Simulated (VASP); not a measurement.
# VOs (P4/mmm) in VASP: single point with PBEsol

Aim: the single point of VOs with PBEsol.

Everything below comes from runs of VASP 6.6.1. Logs are shortened: lines on timing, memory, paths and dates and some standing lists are left out, and cuts for length are marked.

### 1 Starting point

Symmetry: P4/mmm, No. 123, tetragonal system. Conventional cell: a = 3.017 Å, b = 3.017 Å, c = 3.107 Å, α = 90.00°, β = 90.00°, γ = 90.00°. Around V (site symmetry 4/mmm) lie 8 Os at 2.64 Å and 4 V at 3.02 Å. Around Os (site symmetry 4/mmm) lie 8 V at 2.64 Å and 4 Os at 3.02 Å.

The cell comes from a database or a generator and needn't be the stable form of this composition.

### 2 Single point, PBEsol, collinear spin, typed start

Contents of INCAR:

```
SYSTEM = VOs
PREC = Accurate
ENCUT = 520
EDIFF = 1E-6
ISMEAR = -1
SIGMA = 0.15
LREAL = .False.
LASPH = .True.
NELM = 150
ALGO = Normal
ISIF = 2
LWAVE = .False.
LCHARG = .True.
ISPIN = 2
MAGMOM = 1.5 0
LORBIT = 11
LMAXMIX = 4
GGA = PS
LELF = .True.
LVHAR = .True.
NBANDS = 22
```

Contents of KPOINTS:

```
regular mesh
0
Gamma
  11 11 11
  0 0 0
```

Contents of POSCAR:

```
VOs
1.0
    3.0165700000      0.0000000000      0.0000000000
    0.0000000000      3.0165700000      0.0000000000
    0.0000000000      0.0000000000      3.1070671000
V Os
1 1
Direct
    0.0000000000      0.0000000000      0.0000000000
    0.5000000000      0.5000000000      0.5000000000
```

Potentials or basis: VASP PAW PBE potentials, release 64 (V_sv, Os).

Launch:

```bash
cat potpaw_PBE.64/V_sv/POTCAR potpaw_PBE.64/Os/POTCAR > POTCAR
mpirun -np 1 vasp_std > vasp.out
```

OUTCAR:

```text
SYSTEM = VOs
   PREC = Accurate
   ENCUT = 520
   EDIFF = 1E-6
   ISMEAR = -1
   LREAL = .False.
   LASPH = .True.
   NELM = 150
   ISIF = 2
   ISPIN = 2
   LORBIT = 11
   GGA = PS

 ion  position               nearest neighbor table
   1  0.000  0.000  0.000-   2 2.64   2 2.64   2 2.64   2 2.64   2 2.64   2 2.64   2 2.64   2 2.64

   2  0.500  0.500  0.500-   1 2.64   1 2.64   1 2.64   1 2.64   1 2.64   1 2.64   1 2.64   1 2.64

  LATTYP: Found a simple tetragonal cell.
 ALAT       =     3.0165700000
 C/A-ratio  =     1.0300000000

  Lattice vectors:

 A1 = (   3.0165700000,   0.0000000000,   0.0000000000)
 A2 = (   0.0000000000,   3.0165700000,   0.0000000000)
 A3 = (   0.0000000000,   0.0000000000,   3.1070671000)

Analysis of symmetry for initial positions (statically):
=====================================================================
 Subroutine PRICEL returns:
 Original cell was already a primitive cell.

 Routine SETGRP: Setting up the symmetry group for a
 simple tetragonal supercell.

 Subroutine GETGRP returns: Found 16 space group operations
 (whereof 16 operations were pure point group operations)
 out of a pool of 16 trial point group operations.

The static configuration has the point symmetry D_4h.

Analysis of symmetry for dynamics (positions and initial velocities):
=====================================================================
 Subroutine PRICEL returns:
 Original cell was already a primitive cell.

 Routine SETGRP: Setting up the symmetry group for a
 simple tetragonal supercell.

 Subroutine GETGRP returns: Found 16 space group operations
 (whereof 16 operations were pure point group operations)
 out of a pool of 16 trial point group operations.

The dynamic configuration has the point symmetry D_4h.

Analysis of structural, dynamic, and magnetic symmetry:
=====================================================================
 Subroutine PRICEL returns:
 Original cell was already a primitive cell.

 Routine SETGRP: Setting up the symmetry group for a
 simple tetragonal supercell.

 Subroutine GETGRP returns: Found 16 space group operations
 (whereof 16 operations were pure point group operations)
 out of a pool of 16 trial point group operations.

The overall configuration has the point symmetry D_4h.

 Subroutine INISYM returns: Found 16 space group operations
 (whereof 16 operations are pure point group operations),
 and found     1 'primitive' translations

[... 109 lines left out ...]
   ISMEAR =    -1;   SIGMA  =   0.15  broadening in eV -4-tet -1-fermi 0-gaus
   EFERMI_NEDOS =   21; number of points for ismear=-14 and -15
   IALGO  =     38    algorithm
   IMIX   =      4    mixing-type and parameters
     AMIX     =   0.40;   BMIX     =  1.00
     AMIX_MAG =   1.60;   BMIX_MAG =  1.00
  volume/ion in A,a.u.               =      14.14        95.40
  Fermi-wavevector in a.u.,A,eV,Ry     =   1.482594  2.801696 29.906744  2.198084
  Thomas-Fermi vector in A             =   2.596360
   LORBIT       =     11    0 simple, 1 ext, 2 COOP (PROOUT), +10 PAW based schemes
   GGA     = PS    functional components
   LHFCALC =     F    Hartree Fock is set to
   AEXX    =    0.0000 exact exchange contribution
   IVDW    =     0    specifies the selected vdW correction
   LEPSILON=     F    determine dielectric tensor
   LRPA    =     F    only Hartree local field effects (RPA)
 spin polarized calculation
  energy-cutoff  :      520.00
  volume of cell :       28.27
 maximum number of plane-waves:       773
 NGX is ok and might be reduce to    24
   NGX = 11   NGY = 11   NGZ = 11

 number of electron      21.0000000 magnetization       0.0002748

 Free energy of the ion-electron system (eV)
  ---------------------------------------------------
  ext. energy  EPLUGINS =         0.00000000
  ---------------------------------------------------
  free energy    TOTEN  =       -22.34526148 eV

  energy without entropy =      -22.15804232  energy(sigma->0) =      -22.25165190

 E-fermi :   9.5117     XC(G=0): -13.4756

 val. band max:        9.5116865520   @ k =   0.3636   0.0909   0.2727
 cond. band min:       9.5118710903   @ k =   0.3636   0.0909   0.2727
 fundamental gap:      0.0001845383
 Fermi energy:         9.5117426277

 spin component 1

 k-point     1 :       0.0000    0.0000    0.0000
  band No.  band energies     occupation
      1     -55.0638      1.00000
      2     -28.9541      1.00000
      3     -28.9265      1.00000
      4     -28.9265      1.00000
      5       0.2626      1.00000
      6       3.6579      1.00000
[... 589 lines left out ...]
     21      28.1123      0.00000
     22      28.8326      0.00000

 [... further k-points ...]

 spin component 2

 k-point     1 :       0.0000    0.0000    0.0000
  band No.  band energies     occupation
      1     -55.0636      1.00000
      2     -28.9538      1.00000
      3     -28.9263      1.00000
      4     -28.9263      1.00000
      5       0.2627      1.00000
      6       3.6580      1.00000
[... 589 lines left out ...]
     21      28.1123      0.00000
     22      28.8327      0.00000

 [... further k-points ...]
[... 5 lines left out ...]
  --------------------------------------------------------------------------------------
  -------------------------------------------------------------------------------------
  Total       -2.4333107     -2.4333107     -3.0676384      0.0000000      0.0000000      0.0000000
  in kB     -137.8893451   -137.8893451   -173.8350334      0.0000000      0.0000000      0.0000000
  external PRESSURE =    -149.8712412 kB  Pullay stress =       0.0000000 kB

 VOLUME and BASIS-vectors are now :
 -----------------------------------------------------------------------------
  energy-cutoff  :      520.00
  volume of cell :       28.27
      direct lattice vectors                 reciprocal lattice vectors
     3.016570000  0.000000000  0.000000000     0.331502335  0.000000000  0.000000000
     0.000000000  3.016570000  0.000000000     0.000000000  0.331502335  0.000000000
     0.000000000  0.000000000  3.107067100     0.000000000  0.000000000  0.321846928

 POSITION                                       TOTAL-FORCE (eV/Angst)
 -----------------------------------------------------------------------------------
      0.00000      0.00000      0.00000         0.000000      0.000000      0.000000
      1.50829      1.50829      1.55353         0.000000      0.000000      0.000000
 -----------------------------------------------------------------------------------
    total drift:                                0.000000      0.000000      0.000000

  FREE ENERGIE OF THE ION-ELECTRON SYSTEM (eV)
  ---------------------------------------------------
  free  energy   TOTEN  =       -22.3452614846 eV

  energy  without entropy=      -22.1580423196  energy(sigma->0) =      -22.25165190

 total charge

# of ion       s       p       d       tot
------------------------------------------
    1        2.309   6.272   2.996  11.577
    2        0.668   0.651   5.971   7.290
--------------------------------------------------
tot          2.976   6.923   8.968  18.867

 magnetization (x)

# of ion       s       p       d       tot
------------------------------------------
    1        0.000  -0.000   0.000   0.000
    2       -0.000   0.000  -0.000  -0.000
--------------------------------------------------
tot         -0.000   0.000   0.000   0.000
```

OSZICAR:

```text
N       E                     dE             d eps       ncg     rms          rms(c)
DAV:   1     0.183110348601E+03    0.18311E+03   -0.10143E+04 11096   0.995E+02
DAV:   2    -0.189198214319E+02   -0.20203E+03   -0.19042E+03 11382   0.331E+02
DAV:   3    -0.248683982959E+02   -0.59486E+01   -0.58861E+01 13050   0.607E+01
DAV:   4    -0.249021601098E+02   -0.33762E-01   -0.33754E-01 11748   0.487E+00
DAV:   5    -0.249023892300E+02   -0.22912E-03   -0.22912E-03 12912   0.407E-01    0.245E+01
DAV:   6    -0.247539734812E+02    0.14842E+00   -0.22680E+01 12006   0.342E+01    0.168E+01
DAV:   7    -0.229589201583E+02    0.17951E+01   -0.24205E+01 12856   0.290E+01    0.810E+00
DAV:   8    -0.223525396428E+02    0.60638E+00   -0.21715E+00 11802   0.104E+01    0.190E+00
DAV:   9    -0.223509968787E+02    0.15428E-02   -0.49134E-02 12258   0.167E+00    0.833E-01
DAV:  10    -0.223460848497E+02    0.49120E-02   -0.38242E-03 12062   0.357E-01    0.394E-01
DAV:  11    -0.223451661381E+02    0.91871E-03   -0.18257E-03 12180   0.379E-01    0.124E-01
DAV:  12    -0.223452248363E+02   -0.58698E-04   -0.16608E-04 12462   0.980E-02    0.703E-02
DAV:  13    -0.223452361131E+02   -0.11277E-04   -0.45646E-05 12566   0.396E-02    0.334E-02
DAV:  14    -0.223452474313E+02   -0.11318E-04   -0.25689E-05 12594   0.218E-02    0.218E-02
DAV:  15    -0.223452544109E+02   -0.69797E-05   -0.12921E-05 11246   0.160E-02    0.144E-02
DAV:  16    -0.223452587623E+02   -0.43514E-05   -0.13211E-05 10282   0.151E-02    0.928E-03
DAV:  17    -0.223452611173E+02   -0.23550E-05   -0.15593E-05 11248   0.164E-02    0.312E-03
DAV:  18    -0.223452614846E+02   -0.36725E-06   -0.24487E-06  6312   0.698E-03
   1 F= -.22345261E+02 E0= -.22251652E+02  d E =-.187219E+00  mag=     0.0001
```

stdout:

```text
POSCAR found type information on POSCAR V Os
 POSCAR found :  2 types and       2 ions
 scaLAPACK will be used
 -----------------------------------------------------------------------------
|                                                                             |
|                                                                             |
|     You enforced a specific xc type in the INCAR file but a different       |
|     I HOPE YOU KNOW WHAT YOU ARE DOING!                                     |
|                                                                             |
 -----------------------------------------------------------------------------

 LDA part: xc-table for (Slater+PW92), standard interpolation
 POSCAR, INCAR and KPOINTS ok, starting setup
 FFT: planning ... GRIDC
 FFT: planning ... GRID_SOFT
 FFT: planning ... GRID
 WAVECAR not read
 entering main loop
```

Wall time 2.1 min (1 thread of AMD EPYC 7R43 (Zen 3), shared host); peak memory 0.21 GiB.

Results:

| Item | Value |
| --- | --- |
| Free energy | -22.3453 eV |
| Pressure | -15.0 GPa |
| Band gap on the k mesh | none (metal or under the smearing width) |
| Net moment | 0.00 μB per cell |
| Valence electrons inside the program's atomic spheres | V 11.58; Os 7.29 |

Caveat: the PAW data sets were made with another functional, which shifts forces and pressure a little. Spin-orbit coupling is left out, which matters for the levels of Os.
